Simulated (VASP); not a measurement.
# CaHN (I4mm) in VASP: further runs

The runs below take CaHN through single point, with r2SCAN.

Everything below comes from runs of VASP 6.6.1. Logs are shortened: lines on timing, memory, paths and dates and some standing lists are left out, and cuts for length are marked.

### 1 The cell of the first run

The structure is tetragonal, space group I4mm (No. 107). Conventional cell: a = 3.614 Å, b = 3.614 Å, c = 5.817 Å, α = 90.00°, β = 90.00°, γ = 90.00°. Within 3.1 Å of Ca (site symmetry 4mm) lie 5 N at 2.37 to 2.61 Å and 5 H at 2.40 to 2.61 Å. H (site symmetry 4mm) has 1 N at 1.06 Å within 1.4 Å. Within 1.4 Å of N (site symmetry 4mm) lie 1 H at 1.06 Å.

### 2 Single point, r2SCAN

The input, POSCAR:

```
CaHN
1.0
   -1.8070832604      1.8070832604      2.9083058824
    1.8070832604     -1.8070832604      2.9083058824
    1.8070832604      1.8070832604     -2.9083058824
Ca H N
1 1 1
Direct
    0.0517160000      0.0517160000      0.0000000000
    0.6399350000      0.6399350000      0.0000000000
    0.4583500000      0.4583500000      0.0000000000
```

The input, INCAR.step1:

```
SYSTEM = CaHN
  PREC = Accurate
  ENCUT = 660
  ISMEAR = 0
  SIGMA = 0.01
  LREAL = .False.
  LASPH = .True.
  NELM = 120
  NBANDS = 15
  GGA = PE
  ALGO = Normal
  EDIFF = 1E-5
  LWAVE = .True.
  LCHARG = .False.
  GGA_COMPAT = .False.
```

The input, INCAR.step2:

```
SYSTEM = CaHN
  PREC = Accurate
  ENCUT = 660
  EDIFF = 1E-6
  ISMEAR = 0
  SIGMA = 0.01
  LREAL = .False.
  LASPH = .True.
  NELM = 120
  ALGO = Normal
  ISIF = 2
  LWAVE = .False.
  LCHARG = .True.
  METAGGA = R2SCAN
  LMIXTAU = .True.
  LELF = .True.
  LVHAR = .True.
  NBANDS = 15
  ISTART = 1
  GGA_COMPAT = .False.
```

The input, KPOINTS:

```
regular mesh
0
Gamma
  8 8 8
  0 0 0
```

Potentials or basis: VASP PAW PBE potentials, release 64 (Ca_sv, H, N).

Run with:

```
$ cat potpaw_PBE.64/Ca_sv/POTCAR potpaw_PBE.64/H/POTCAR potpaw_PBE.64/N/POTCAR > POTCAR
$ cp INCAR.step1 INCAR
$ mpirun -np 1 vasp_std > vasp.out
$ cp INCAR.step2 INCAR
$ mpirun -np 1 vasp_std > vasp.out
```

OUTCAR:

```text
SYSTEM = CaHN
   PREC = Accurate
   ENCUT = 660
   EDIFF = 1E-6
   ISMEAR = 0
   LREAL = .False.
   LASPH = .True.
   NELM = 120
   ISIF = 2
   METAGGA = R2SCAN
   ISTART = 1

 ion  position               nearest neighbor table
   1  0.052  0.052  0.000-   3 2.37
   2  0.640  0.640  0.000-   3 1.06
   3  0.458  0.458  0.000-   2 1.06   1 2.37

  LATTYP: Found a body centered tetragonal cell.
 ALAT       =     3.6141665208
 C/A-ratio  =     1.6093922987

  Lattice vectors:

 A1 = (  -1.8070832604,   1.8070832604,   2.9083058824)
 A2 = (   1.8070832604,  -1.8070832604,   2.9083058824)
 A3 = (   1.8070832604,   1.8070832604,  -2.9083058824)

Analysis of symmetry for initial positions (statically):
=====================================================================
 Subroutine PRICEL returns:
 Original cell was already a primitive cell.

 Routine SETGRP: Setting up the symmetry group for a
 body centered tetragonal supercell.

 Subroutine GETGRP returns: Found  8 space group operations
 (whereof  8 operations were pure point group operations)
 out of a pool of 16 trial point group operations.

The static configuration has the point symmetry C_4v.

Analysis of symmetry for dynamics (positions and initial velocities):
=====================================================================
 Subroutine PRICEL returns:
 Original cell was already a primitive cell.

 Routine SETGRP: Setting up the symmetry group for a
 body centered tetragonal supercell.

 Subroutine GETGRP returns: Found  8 space group operations
 (whereof  8 operations were pure point group operations)
 out of a pool of 16 trial point group operations.

The dynamic configuration has the point symmetry C_4v.

 Subroutine INISYM returns: Found  8 space group operations
 (whereof  8 operations are pure point group operations),
 and found     1 'primitive' translations

----------------------------------------------------------------------------------------

                                     Primitive cell

  volume of cell :      37.9889

  direct lattice vectors                    reciprocal lattice vectors
    -1.807083260  1.807083260  2.908305882     0.000000000  0.276688967  0.171921393
     1.807083260 -1.807083260  2.908305882     0.276688967  0.000000000  0.171921393
     1.807083260  1.807083260 -2.908305882     0.276688967  0.276688967  0.000000000

  length of vectors
     3.871607279  3.871607279  3.871607279     0.325751055  0.325751055  0.391297289

  position of ions in fractional coordinates (direct lattice)
     0.051716000  0.051716000  0.000000000
     0.639935000  0.639935000  0.000000000
     0.458350000  0.458350000  0.000000000

  ion indices of the primitive-cell ions
   primitive index   ion index
                 1           1
                 2           2
                 3           3

----------------------------------------------------------------------------------------

 KPOINTS: regular mesh

Automatic generation of k-mesh.
 Grid dimensions read from file:
 generate k-points for:    8    8    8

 Generating k-lattice:

  Cartesian coordinates                     Fractional coordinates (reciprocal lattice)
     0.000000000  0.034586121  0.021490174     0.125000000 -0.000000000  0.000000000
     0.034586121  0.000000000  0.021490174    -0.000000000  0.125000000  0.000000000
     0.034586121  0.034586121  0.000000000     0.000000000  0.000000000  0.125000000

  Length of vectors
     0.040718882  0.040718882  0.048912161

  Shift w.r.t. Gamma in fractional coordinates (k-lattice)
     0.000000000  0.000000000  0.000000000

 Subroutine IBZKPT returns following result:
 ===========================================

 Found     59 irreducible k-points:

 Following reciprocal coordinates:
            Coordinates               Weight
  0.000000  0.000000  0.000000      1.000000
  0.125000  0.000000 -0.000000      8.000000
  0.250000  0.000000 -0.000000      8.000000
  0.375000  0.000000 -0.000000      8.000000
  0.500000  0.000000 -0.000000      4.000000
  0.125000  0.125000 -0.000000      8.000000
[... 16 lines left out ...]
  0.250000  0.125000  0.125000     16.000000
  0.375000  0.125000  0.125000      8.000000
 [... further k-points ...]
   k-points           NKPTS =     59   k-points in BZ     NKDIM =     59   number of bands    NBANDS=     15
   number of dos      NEDOS =    301   number of ions     NIONS =      3
   total plane-waves  NPLWV =  32768
   dimension x,y,z NGX =    32 NGY =   32 NGZ =   32
   dimension x,y,z NGXF=    64 NGYF=   64 NGZF=   64
   ions per type =               1   1   1
   NGX,Y,Z   is equivalent  to a cutoff of  13.74, 13.74, 13.74 a.u.
   NGXF,Y,Z  is equivalent  to a cutoff of  27.48, 27.48, 27.48 a.u.
 SYSTEM =  CaHN
   PREC   = accura    normal or accurate (medium, high low for compatibility)
   ISTART =      1    job   : 0-new  1-cont  2-samecut
   ICHARG =      0    charge: 1-file 2-atom 10-const
   ISPIN  =      1    spin polarized calculation?
   LNONCOLLINEAR =      F non collinear calculations
   LSORBIT =      F    spin-orbit coupling
   LASPH  =      T    aspherical Exc in radial PAW
   ENCUT  =  660.0 eV  48.51 Ry    6.96 a.u.   8.11  8.11  8.11*2*pi/ulx,y,z
   NELM   =    120;   NELMIN=  2; NELMDL=  0     # of ELM steps
   EDIFF  = 0.1E-05   stopping-criterion for ELM
   LREAL  =      F    real-space projection
   EDIFFG = 0.1E-04   stopping-criterion for IOM
   NSW    =      0    number of steps for IOM
   IBRION =     -1    ionic relax: 0-MD 1-quasi-New 2-CG
   NFREE  =      0    steps in history (QN), initial steepest desc. (CG)
   ISIF   =      2    stress and relaxation
   ISYM   =      2    0-nonsym 1-usesym 2-fastsym
   POTIM  = 0.5000    time-step for ionic-motion
   TEBEG  =    0.0;   TEEND  =   0.0 temperature during run
   PSTRESS=    0.0 pullay stress
   NELECT =      16.0000    total number of electrons
   NUPDOWN=      -1.0000    fix difference up-down
   EMIN   =  10.00;   EMAX   =-10.00  energy-range for DOS
   EFERMI =   0.00;   METHOD = LEGACY
   ISMEAR =     0;   SIGMA  =   0.01  broadening in eV -4-tet -1-fermi 0-gaus
   EFERMI_NEDOS =   21; number of points for ismear=-14 and -15
   IALGO  =     38    algorithm
   IMIX   =      4    mixing-type and parameters
     AMIX     =   0.40;   BMIX     =  1.00
     AMIX_MAG =   1.60;   BMIX_MAG =  1.00
  volume/ion in A,a.u.               =      12.66        85.45
  Fermi-wavevector in a.u.,A,eV,Ry     =   1.227145  2.318969 20.488821  1.505886
  Thomas-Fermi vector in A             =   2.362120
   LORBIT       =      0    0 simple, 1 ext, 2 COOP (PROOUT), +10 PAW based schemes
   METAGGA = R2SCAN    functional components
   LHFCALC =     F    Hartree Fock is set to
   AEXX    =    0.0000 exact exchange contribution
   IVDW    =     0    specifies the selected vdW correction
   LEPSILON=     F    determine dielectric tensor
   LRPA    =     F    only Hartree local field effects (RPA)
 non-spin polarized calculation
 Gauss-broadening in eV      SIGMA  =   0.01
  energy-cutoff  :      660.00
  volume of cell :       37.99
 maximum number of plane-waves:      1486
   NGX = 17   NGY = 17   NGZ = 17

 number of electron      15.9999999 magnetization

 Free energy of the ion-electron system (eV)
  ---------------------------------------------------
  ext. energy  EPLUGINS =         0.00000000
  ---------------------------------------------------
  free energy    TOTEN  =       -22.25108012 eV

  energy without entropy =      -22.25108012  energy(sigma->0) =      -22.25108012

 E-fermi :   2.1844     XC(G=0): -10.0376

 val. band max:        2.1057524823   @ k =   0.0000   0.0000   0.0000
 cond. band min:       4.4350984207   @ k =   0.0000   0.0000   0.0000
 fundamental gap:      2.3293459384
 Fermi energy:         2.1843699421

 k-point     1 :       0.0000    0.0000    0.0000
  band No.  band energies     occupation
      1     -38.7945      2.00000
      2     -18.9427      2.00000
      3     -18.8043      2.00000
      4     -18.8043      2.00000
      5     -12.6650      2.00000
      6      -1.6556      2.00000
      7       2.1058      2.00000
      8       2.1058      2.00000
      9       4.4351      0.00000
     10       6.8667      0.00000
     11       7.8613      0.00000
     12       7.8613      0.00000
     13       7.8739      0.00000
     14       8.7817      0.00000
     15      14.4943      0.00000

 k-point     2 :       0.1250    0.0000   -0.0000
  band No.  band energies     occupation
      1     -38.7905      2.00000
      2     -18.9633      2.00000
      3     -18.8466      2.00000
      4     -18.8047      2.00000
      5     -12.5637      2.00000
      6      -1.8269      2.00000
      7       1.6418      2.00000
      8       1.9889      2.00000
      9       5.0224      0.00000
     10       6.9261      0.00000
     11       7.5068      0.00000
     12       7.7863      0.00000
     13       8.6421      0.00000
     14       9.2547      0.00000
     15      14.8130      0.00000

 k-point     3 :       0.2500    0.0000   -0.0000
  band No.  band energies     occupation
      1     -38.7806      2.00000
      2     -19.0482      2.00000
      3     -18.9082      2.00000
      4     -18.8054      2.00000
      5     -12.3203      2.00000
      6      -2.2306      2.00000
      7       0.9026      2.00000
      8       1.7139      2.00000
      9       5.9302      0.00000
     10       7.1859      0.00000
     11       7.9434      0.00000
     12       8.0082      0.00000
     13       9.4541      0.00000
     14      10.0016      0.00000
     15      14.3866      0.00000
[... 343 lines left out ...]
 k-point    23 :       0.2500    0.1250    0.1250
  band No.  band energies     occupation
      1     -38.7634      2.00000
      2     -19.1097      2.00000
      3     -18.9428      2.00000
      4     -18.8978      2.00000
      5     -12.1309      2.00000
      6      -2.4714      2.00000
      7       0.5153      2.00000
      8       1.1348      2.00000
      9       6.7970      0.00000
     10       7.3344      0.00000
     11       8.8240      0.00000
     12       9.2612      0.00000
     13       9.6331      0.00000
     14      10.8848      0.00000
     15      12.7066      0.00000

 k-point    24 :       0.3750    0.1250    0.1250
  band No.  band energies     occupation
      1     -38.7600      2.00000
      2     -19.1353      2.00000
      3     -18.9537      2.00000
      4     -18.8994      2.00000
      5     -12.0871      2.00000
      6      -2.5729      2.00000
      7       0.4694      2.00000
      8       1.0444      2.00000
      9       6.9734      0.00000
     10       7.6324      0.00000
     11       8.7293      0.00000
     12       9.5131      0.00000
     13      10.1665      0.00000
     14      11.1043      0.00000
     15      12.1585      0.00000

 [... further k-points ...]

------------------------ aborting loop because EDIFF is reached ----------------------------------------

  FORCE on cell =-STRESS in cart. coord.  units (eV):
  Direction    XX          YY          ZZ          XY          YZ          ZX
  --------------------------------------------------------------------------------------
  -------------------------------------------------------------------------------------
  Total       -1.1242991     -1.1242991     -1.9671428      0.0000000     -0.0000000      0.0000000
  in kB      -47.4172143    -47.4172143    -82.9640750      0.0000000     -0.0000000      0.0000000
  external PRESSURE =     -59.2661679 kB  Pullay stress =       0.0000000 kB

 VOLUME and BASIS-vectors are now :
 -----------------------------------------------------------------------------
  energy-cutoff  :      660.00
  volume of cell :       37.99
      direct lattice vectors                 reciprocal lattice vectors
    -1.807083260  1.807083260  2.908305882     0.000000000  0.276688967  0.171921393
     1.807083260 -1.807083260  2.908305882     0.276688967  0.000000000  0.171921393
     1.807083260  1.807083260 -2.908305882     0.276688967  0.276688967  0.000000000

 POSITION                                       TOTAL-FORCE (eV/Angst)
 -----------------------------------------------------------------------------------
      0.00000      0.00000      0.30081         0.000000      0.000000      0.140205
      0.00000      0.00000      3.72225        -0.000000     -0.000000     -0.813005
      0.00000      0.00000      2.66604        -0.000000     -0.000000      0.672799
 -----------------------------------------------------------------------------------
    total drift:                               -0.000000     -0.000000     -0.001758

  FREE ENERGIE OF THE ION-ELECTRON SYSTEM (eV)
  ---------------------------------------------------
  free  energy   TOTEN  =       -22.2510801205 eV

  energy  without entropy=      -22.2510801205  energy(sigma->0) =      -22.25108012
```

It took 2.2 min on 1 thread of Intel Xeon (Emerald Rapids), shared host; peak memory 0.22 GiB.

What came out:

```
Free energy            : -22.2511 eV
Pressure               : -5.9 GPa
Largest force          : 0.813 eV/Å
Band gap on the k mesh : 2.33 eV
```

Forces in eV/Å, atoms in the order of the input:
```
Ca   0.000  0.000  0.140
H    0.000  0.000 -0.813
N    0.000  0.000  0.673
```

Caveat: the cell stands under tension; the PAW data sets were made with another functional, which shifts forces and pressure a little.

### 3 Single point, r2SCAN

This run uses another cell than the first one, of 11.19 Å³/atom.

The input, POSCAR:

```
CaHN
1.0
   -1.7341362228      1.7341362228      2.7909054819
    1.7341362228     -1.7341362228      2.7909054819
    1.7341362228      1.7341362228     -2.7909054819
Ca H N
1 1 1
Direct
    0.0517160000      0.0517160000      0.0000000000
    0.6399350000      0.6399350000      0.0000000000
    0.4583500000      0.4583500000      0.0000000000
```

The input, INCAR.step1:

```
SYSTEM = CaHN
  ALGO = Normal
  EDIFF = 1E-5
  ENCUT = 660
  GGA = PE
  GGA_COMPAT = .FALSE.
  ISMEAR = 0
  LASPH = .TRUE.
  LCHARG = .FALSE.
  LREAL = .FALSE.
  LWAVE = .TRUE.
  NBANDS = 15
  NELM = 120
  PREC = Accurate
  SIGMA = 0.01
```

The input, INCAR.step2:

```
SYSTEM = CaHN
  ALGO = Normal
  EDIFF = 1E-6
  ENCUT = 660
  GGA_COMPAT = .FALSE.
  ISIF = 2
  ISMEAR = 0
  ISTART = 1
  LASPH = .TRUE.
  LCHARG = .FALSE.
  LMIXTAU = .TRUE.
  LREAL = .FALSE.
  LWAVE = .FALSE.
  METAGGA = R2SCAN
  NBANDS = 15
  NELM = 120
  PREC = Accurate
  SIGMA = 0.01
```

The input, KPOINTS:

```
k-points
0
G
  8 8 8
  0 0 0
```

Potentials or basis: VASP PAW PBE potentials, release 64 (Ca_sv, H, N).

Run with:

```
$ cat potpaw_PBE.64/Ca_sv/POTCAR potpaw_PBE.64/H/POTCAR potpaw_PBE.64/N/POTCAR > POTCAR
$ cp INCAR.step1 INCAR
$ mpirun -np 1 vasp_std > vasp.out
$ cp INCAR.step2 INCAR
$ mpirun -np 1 vasp_std > vasp.out
```

It took 2 min on 1 thread of Intel Xeon 8481C, shared host; peak memory 0.21 GiB.

It converged, with:

| Property | Result |
| --- | --- |
| Free energy | -22.2713 eV |
| Pressure | 5.4 GPa |
| Largest force | 0.638 eV/Å |
| Band gap on the k mesh | 2.98 eV |

Forces on the atoms (eV/Å):
```
Ca   0.000  0.000 -0.102
H    0.000  0.000  0.638
N    0.000  0.000 -0.536
```

Stress tensor (GPa, compression positive):
```
4.58 0.00 0.00
0.00 4.58 0.00
0.00 0.00 7.10
```

Levels at points of the mesh, in eV from the valence-band top:
```
           k point  band 6  band 7  band 8  band 9  band 10  band 11
(0.00, 0.00, 0.00)   -3.87    0.00    0.00    2.98     4.99     6.15
(0.50, 0.00, 0.00)   -5.15   -2.12   -0.92    5.05     6.50     7.45
(0.50, 0.50, 0.00)   -4.08   -1.57   -1.13    3.85     5.22     7.73
(0.50, 0.50, 0.50)   -5.11   -0.13   -0.13    3.29     5.47     7.84
```

Caveat: the cell stands under pressure; the PAW data sets were made with another functional, which shifts forces and pressure a little. A k mesh can miss the band edges.
